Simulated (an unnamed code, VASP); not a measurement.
# TmAgTe2 in two plane-wave programs

Wanted: the spread between two codes on one cell, functional and k mesh. The cell is taken from a series of runs on this material, whose earlier steps may have relaxed, scaled, displaced or heated it; both programs get it as it stands.

Program: the unnamed code. Level of theory: plane waves, with VASP 6.6.1 beside it; PBEsol, DFT+U. Results are calculated unless marked as measured.

In doubt: a part-filled 4f shell, where there is one, can sit in one of many states, so energies may not be the lowest and differences between runs may mislead.

### 1. Set-up

The structure is trigonal, space group P3m1 (No. 156). The conventional cell has a = 4.453 Å, b = 4.453 Å, c = 7.391 Å, α = 90.00°, β = 90.00°, γ = 120.00°. Tm has 6 Te at 3.03 to 3.13 Å nearest. Nearest to Ag lie 4 Te at 2.77 to 2.85 Å. Te has 1 Ag at 2.77 Å and 3 Tm at 3.03 Å nearest. Nearest to Te lie 3 Ag at 2.85 Å and 3 Tm at 3.13 Å. Farther neighbours and most contacts between anions are not listed.

### 2. The unnamed code: relaxation of cell and atoms, PBEsol, DFT+U

The unnamed code runs on its default PAW (the set named soft_2) files.

The relaxed volume is the usual yardstick between codes: in a stiff, nearly cubic crystal its relative difference is about their pressure difference at one cell divided by the bulk modulus.

Input file input.yaml:

```yaml
crystal:
  lattice:
    - [4.453135, 0.0, 0.0]
    - [-2.226567, 3.856528, 0.0]
    - [0.0, 0.0, 7.391166]
  atoms:
    - { symbol: Tm, position: [0.333333, 0.666667, 0.981265], spin: 1.2 }
    - { symbol: Ag, position: [0.0, 0.0, 0.390678] }
    - { symbol: Te, position: [0.0, 0.0, 0.765215] }
    - { symbol: Te, position: [0.666667, 0.333333, 0.222843] }
kpoints:
  mp_grid: { grid: [6, 6, 4] }
hamiltonian:
  xc: pbesol
  hubbard: { sites: [{ species: Tm, l: f, u_eff: 6.0 }] }
scf:
  occupations: { method: gaussian, width: 0.1 }
output:
  forces: true
  stress: true
  eigenvalues: true
  populations: true
magnetization:
  spin_polarized: true
relax:
  adjacent_minimum: "off"
  f_tol: 0.05
  max_steps: 80
  cell: { stress_tol: 0.5 }
```

The run is started by

```bash
> dft run input.yaml --threads 2 --pin off --max-ram 5120MiB --backend cpu --events-out ev --progress --plain --runs-dir out
```

Numbers of over 12 decimals in the logs are rounded to 6 here.

The log of the run:

```text
Warning: the atoms were moved onto the symmetric positions of the space group found under crystal.symmetry.tolerance 1.0e-5 (fractional; no operation is sought that the atoms, as they stand in a round, miss by more than twice it, and no atom is moved by as much as it), and the run uses the moved positions. Before a round's move an operation carried an atom to 4.45e-6 Å from where it should land, the largest such dist [...]
Warning: this run starts from the given moments with a Hubbard term on the open 4f shell of Tm (site 0, from 0). Moments do not say which orbitals of that shell are filled, and this run does not search for that, so it can stay in a state far above the lowest one. Run a single point of this input first, which does where it tells open_shell_order_search, and continue from it (checkpoint.read)
The last accepted step is kept in <dir> (removed where the run ends without a failure and the disk answers)
Tm: projections on atomic orbitals take those of the free atom [Kr 4d10] 4f13 5s2 5p6 5d0 6s2, of charge +0.00 (hamiltonian.pseudopotentials.projection_atoms); the dataset's partial waves leave at most 2.0e-4 of an orbital's norm unspanned inside its sphere
Ag: projections on atomic orbitals take those of the free atom [Ar 3d10] 4s2 4p6 4d10 5s1, of charge +0.00 (hamiltonian.pseudopotentials.projection_atoms); the dataset's partial waves leave at most 1.2e-5 of an orbital's norm unspanned inside its sphere
Te: projections on atomic orbitals take those of the free atom [Kr] 4d10 5s2 5p4, of charge +0.00 (hamiltonian.pseudopotentials.projection_atoms); the dataset's partial waves leave at most 7.8e-6 of an orbital's norm unspanned inside its sphere
Engine: dft, x86_64-unknown-linux-gnu
Pseudopotentials: kind: paw
Pseudopotential: Tm, paw, valence charge 23, recommended cutoff 420 eV (normal), Tm.paw
Pseudopotential: Ag, paw, valence charge 19, recommended cutoff 420 eV (normal), Ag.paw
Pseudopotential: Te, paw, valence charge 16, recommended cutoff 420 eV (normal), Te.paw
Functional definition: PBEsol
  exchange = pbesol_x
  correlation = pbesol_c
Crystal: 4 atoms, lattice volume = 126.933 Å³
[...]
SCF iter   7: F=—  HF=-34122.921737 eV  |F-HF|=—  |Δ(HF+E_count)|=   9.78e-6  Δρ=4.92e-5 (↑4.92e-5 ↓3.48e-5)  dr2=1.01e-5  dr2_m=1.56e-7  M=1.116 μB ∫|m|=1.157 μB  β_m=0.86  ethr=1.05e-7  ⟨swp⟩=2.4  Hψ=3813  notcnv=0  defer=2
SCF iter   8: F=—  HF=-34122.921735 eV  |F-HF|=—  |Δ(HF+E_count)|=   1.49e-6  Δρ=3.76e-5 (↑1.28e-5 ↓3.76e-5)  dr2=2.88e-6  dr2_m=2.23e-7  M=1.116 μB ∫|m|=1.158 μB  β_m=0.93  ethr=1.37e-8  ⟨swp⟩=2.6  Hψ=3959  notcnv=0  defer=2
SCF iter   9: F=-34122.921735 eV  HF=-34122.921735 eV  |F-HF|=2.64e-8  |Δ(HF+E_count)|=   2.29e-7  Δρ=5.97e-6 (↑5.97e-6 ↓5.54e-6)  dr2=2.11e-7  dr2_m=3.21e-9  M=1.116 μB ∫|m|=1.157 μB  ethr=5.41e-10  ⟨swp⟩=10.5  Hψ=15767  notcnv=0
SCF 3 converged in 9 iterations: F = -34122.921735 eV  dr2 = 2.11e-7
relax step   3: F+E_penalty+E_count = -34122.92173496 eV  Δ(F+E_penalty+E_count) = -2.611e-2 eV  max|allowed force component| = 3.771e-2 eV/Å  Δτ_max = 0.0697 Å  P = -0.155 GPa  Ω = 122.613 Å³  energy of the carried Pulay correction = +1.160e-3 eV  (9 SCF iters, dr2 threshold 4.00e-7 eV, accepted)
Initial wavefunctions: pseudopotential atomic-orbital guess (no wavefunctions were taken with the density)
iter 1 solved again at ethr=2.66e-8 eV; its pass at ethr=3.10e-3 eV (dr2=1.97e-5 eV) is discarded
SCF iter   1: F=—  HF=-34122.920588 eV  |F-HF|=—  |Δ(HF+E_count)|=         —  Δρ=2.91e-5 (↑2.91e-5 ↓2.63e-5)  dr2=9.24e-7  dr2_m=2.49e-8  M=1.116 μB ∫|m|=1.158 μB  β_m=0.30  ethr=2.66e-8  ⟨swp⟩=4.5  Hψ=18475  notcnv=0
preconditioner: auto → Kerker (q_TF=auto, 2.508 Å⁻¹)  [metal: Δε(μ)=0.014 eV  Ē_g=10.452 eV  σ=0.100 eV  W_gap=0.08  n_scr=34 (ndim 8)  ℏωp=22.2 eV  f_vac=0.096  D(μ)=2.78/eV (n_scr^D=22)]
spin=Collinear: Kerker preconditioning applied to the charge; magnetization (m = ρ↑ − ρ↓) channel mixes plain (no charge-response kernel on spin).
SCF iter   2: F=—  HF=-34122.920592 eV  |F-HF|=—  |Δ(HF+E_count)|=   4.17e-6  Δρ=5.40e-5 (↑2.95e-5 ↓5.40e-5)  dr2=4.88e-6  dr2_m=2.30e-7  M=1.116 μB ∫|m|=1.158 μB  β_m=0.30  ethr=1.25e-9  ⟨swp⟩=2.6  Hψ=3966  notcnv=0
SCF iter   3: F=—  HF=-34122.920592 eV  |F-HF|=—  |Δ(HF+E_count)|=   2.62e-8  Δρ=1.59e-5 (↑1.59e-5 ↓1.55e-5)  dr2=4.62e-7  dr2_m=5.74e-9  M=1.116 μB ∫|m|=1.158 μB  β_m=0.38  ethr=1.25e-9  ⟨swp⟩=2.1  Hψ=3779  notcnv=0
SCF iter   4: F=—  HF=-34122.920592 eV  |F-HF|=—  |Δ(HF+E_count)|=   1.09e-7  Δρ=7.68e-6 (↑7.68e-6 ↓7.48e-6)  dr2=1.71e-7  dr2_m=1.34e-9  M=1.116 μB ∫|m|=1.158 μB  β_m=0.46  ethr=6.25e-10  ⟨swp⟩=2.0  Hψ=3793  notcnv=0
SCF iter   5: F=—  HF=-34122.920592 eV  |F-HF|=—  |Δ(HF+E_count)|=   1.69e-8  Δρ=6.28e-6 (↑2.71e-6 ↓6.28e-6)  dr2=5.74e-8  dr2_m=1.15e-8  M=1.116 μB ∫|m|=1.158 μB  β_m=0.73  ethr=2.31e-10  ⟨swp⟩=2.0  Hψ=3101  notcnv=0
SCF iter   6: F=—  HF=-34122.920592 eV  |F-HF|=—  |Δ(HF+E_count)|=   4.94e-8  Δρ=9.44e-6 (↑2.20e-6 ↓9.44e-6)  dr2=1.38e-7  dr2_m=1.65e-8  M=1.116 μB ∫|m|=1.158 μB  β_m=0.79  ethr=7.76e-11  ⟨swp⟩=2.0  Hψ=3756  notcnv=0
SCF iter   7: F=—  HF=-34122.920592 eV  |F-HF|=—  |Δ(HF+E_count)|=   9.33e-9  Δρ=7.83e-7 (↑5.51e-7 ↓7.83e-7)  dr2=6.83e-9  dr2_m=1.07e-10  M=1.116 μB ∫|m|=1.158 μB  β_m=0.89  ethr=7.76e-11  ⟨swp⟩=2.0  Hψ=3805  notcnv=0
SCF iter   8: F=-34122.920592 eV  HF=-34122.920592 eV  |F-HF|=9.39e-10  |Δ(HF+E_count)|=   3.21e-9  Δρ=1.31e-6 (↑3.39e-7 ↓1.31e-6)  dr2=2.75e-9  dr2_m=3.84e-10  M=1.116 μB ∫|m|=1.158 μB  ethr=5.41e-12  ⟨swp⟩=6.4  Hψ=10101  notcnv=0
SCF 4 converged in 8 iterations: F = -34122.920592 eV  dr2 = 2.75e-9
relax step   4: F+E_penalty+E_count = -34122.92059158 eV  Δ(F+E_penalty+E_count) = +1.143e-3 eV  max|allowed force component| = 3.784e-2 eV/Å  Δτ_max = 0.0000 Å  P = -0.157 GPa  Ω = 122.613 Å³  stress off target by 3.06e-1 GPa  SCF on the basis re-selected at this cell (its energy is not comparable with the rows above)  (8 SCF iters)
basis re-selected at this cell: Δ(F+E_penalty+E_count) = +1.143e-3 eV, ΔP = -0.002 GPa vs the last step (what re-selecting the basis moved, of the pressure what is left beyond the Pulay correction that the steps carried, after the strain that the cell walked since its last selection, with what the two solves' SCF thresholds leave and, on support functions, any second-order correction that the steps lacked; it is no m [...]
SCF converged after 8 iterations
Magnetization: 1.1161 μB (37.5581 up, 36.4419 down)
Absolute magnetization: 1.1436 μB (∫|ρ↑−ρ↓|, with the PAW one-centre terms)
Spin contamination: 0.0371 ħ² per cell (⟨S²⟩ above its minimum at these occupations)
Per-site moments (μB) at R_I (Å): [(1.078846, 1.265195), (0.00168426, 1.109082), (0.014407, 1.109082), (0.000486705, 1.132741)]
Free energy (F): -34122.920592 eV
Harris-Foulkes:  -34122.920592 eV  (|F-HF|=9.39e-10)
Internal energy: -34122.906685 eV  (E = F + TS)
E sigma→0 (E₀):  -34122.913638 eV
Entropy (-TS):   -0.013906 eV (-3.477 meV/atom)
Fermi energy:    8.871867 eV
--- Per-component energies (eV) ---
  E_band       = -914.096474
  E_kinetic    = 1239.675209
  E_local      = -12649.131804  (includes V_loc(G=0)·N_el)
  E_nonlocal   = 989.369250
  E_hartree    = 6017.751011
  E_xc         = -593.232010
  E_vxc        = -635.078912  (∫ρ·V_xc dr)
  E_hubbard    = 0.355898  (on-site DFT+U / exact-exchange correction)
  E_vhub       = -37.935724  (the Hubbard potential's part of the band-sum identity)
  E_paw        = -20472.226796  (= ΣΔE_a)
  E_vpaw       = -1856.499528  (= ΣTr[D̂ρ^β])
  E_aug_tail   = -0.000119  (compensation charges beyond the density's cutoff)
  E_ewald      = -8657.587565
  E_core_change = 2.120241  (= ΣΔE_core)
  E_smearing   = -0.013906  (= −TS)
  E_closure    = 0.000000  (closes the sum)
  Σ components = -34122.920592   (vs F -34122.920592, Δ=0.00e0)
--- Forces (eV/Å), atoms counted from 1 ---
  atom   1  Tm    -0.00000000     0.00000000    -0.00882570
  atom   2  Ag     0.00000000    -0.00000000    -0.03784445
  atom   3  Te    -0.00000000     0.00000000     0.02327449
  atom   4  Te     0.00000000    -0.00000000     0.02338031
  max |Σ_I F_I| component: 1.54e-5 eV/Å
--- Stress (GPa, compression-positive) ---
       -0.082442       0.000000      -0.000000
        0.000000      -0.082442       0.000000
       -0.000000       0.000000      -0.306326
  P = ⅓ Tr σ = -0.1571 GPa (-1.571 kbar)
--- Band table (eV; the first three rows and the last of 48) ---
  k-point 0 ↑: bands = ["-82.4395", "-45.9609", "-45.9504", "-45.9504", "-39.4274", "-27.3048", "-27.3048", "-27.2627", "-27.2627", "-27.2459", "-26.6206", "-26.6070", "-26.6070", "-26.5718", "-26.5718", "-12.9336", "-12.8539", "-12.8539", "-2.3587", "-1.1189", "4.3111", "4.3111", "4.6307", "5.0252", "5.0385", "5.0385", "6.1906", "7.2405", "7.2405", "7.3531", "7.3862", "7.3862", "7.4119", "8.0738", "8.0738", "9.5710", "9.6919", "9.6919", "11.0323", "12.3410", "12.7382", "12.7382", "13.2241", "13.7764", "13.7764", "15.9347"]
  k-point 1 ↑: bands = ["-82.4395", "-45.9609", "-45.9504", "-45.9504", "-39.4274", "-27.3048", "-27.3048", "-27.2627", "-27.2627", "-27.2459", "-26.6206", "-26.6070", "-26.6070", "-26.5718", "-26.5718", "-12.9337", "-12.8539", "-12.8539", "-2.3094", "-1.1954", "4.3073", "4.3073", "4.3233", "5.0376", "5.0376", "5.5887", "6.3012", "7.2310", "7.2310", "7.3531", "7.3804", "7.3804", "7.4118", "8.2178", "8.2178", "8.6261", "9.4729", "9.4729", "11.3989", "12.6697", "12.6697", "12.8472", "13.5398", "14.1892", "14.1892", "15.9052"]
  k-point 2 ↑: bands = ["-82.4395", "-45.9609", "-45.9504", "-45.9504", "-39.4274", "-27.3048", "-27.3048", "-27.2627", "-27.2627", "-27.2459", "-26.6206", "-26.6070", "-26.6070", "-26.5718", "-26.5718", "-12.9338", "-12.8539", "-12.8539", "-2.2532", "-1.2784", "4.1846", "4.3036", "4.3036", "5.0367", "5.0367", "5.8865", "6.8687", "7.2224", "7.2224", "7.3531", "7.3761", "7.3761", "7.4135", "7.5662", "8.4170", "8.4170", "9.2043", "9.2043", "11.5063", "12.6188", "12.6188", "13.1686", "14.6816", "14.8072", "14.8072", "15.0785"]
  k-point 23 ↓: bands = ["-82.4378", "-45.9588", "-45.9491", "-45.9491", "-38.9598", "-27.3040", "-27.3039", "-27.2631", "-27.2626", "-27.2457", "-26.6182", "-26.6045", "-26.6041", "-26.5664", "-26.5664", "-12.5853", "-12.5828", "-12.5816", "-1.7226", "-0.8382", "4.2534", "4.6658", "4.8340", "4.9050", "5.0180", "5.3221", "6.6403", "6.8693", "7.2250", "7.7478", "7.7575", "7.9157", "8.1058", "8.1212", "8.2242", "8.4367", "8.4712", "12.2177", "13.2278", "13.3963", "14.0806", "14.0863", "14.6406", "15.0012", "15.6162", "15.7291"]
Occupation matrices written to <dir>
--- Relaxed structure (3 steps of the walk, 3 accepted, 1 SCFs on fresh bases) ---
  F+E_penalty+E_count = -34122.92059158 eV   max|allowed force component| = 3.784e-2 eV/Å   (the final SCF, on the basis selected at the relaxed cell)
  cell:  # Å, volume = 122.6132 Å³
    - [4.433004, -2.8737015044744873e-7, -7.356949163747917e-18]
    - [-2.216502, 3.839094, 7.356949163747922e-18]
    - [-1.2210820185078021e-17, 7.049921376305258e-18, 7.204608]
  atoms:
    - { symbol: Tm, position: [0.333333, 0.666667, 0.987077] }
    - { symbol: Ag, position: [-6.998013432739934e-19, 6.998013432739921e-19, 0.379285] }
    - { symbol: Te, position: [-7.825657745233185e-19, 7.825657745233231e-19, 0.752475] }
    - { symbol: Te, position: [0.666667, 0.333333, 0.241165] }
--- Löwdin populations: 4 sites ---
  site symbol       q [e]    m [muB]
     0     Tm     23.1914     1.0747
     1     Ag     18.4360     0.0009
     2     Te     16.0386     0.0349
     3     Te     16.1432     0.0059
  spilling = 0.002578 (of n_electrons = 74.000000)
```

The job ended after 66 s (2 threads of Intel Xeon Platinum 8488C (Sapphire Rapids), shared host; peak memory 0.69 GiB).

[end of part 1 of 2]

[Lines on the potential files, build, host, timing and source positions are cut from VASP's logs without a mark.]

[Logs are printed without paths, hosts, clocks, repeated set-up lines and the standing remarks that a program may print on its own settings, such as how far it seeks lower states.]

[Hosts, paths, dates, database ids (printed as entryN), source tags and the programs' standing remarks are cut or masked in the printed files.]

[VASP runs that did not converge can be left out without a line of their own.]
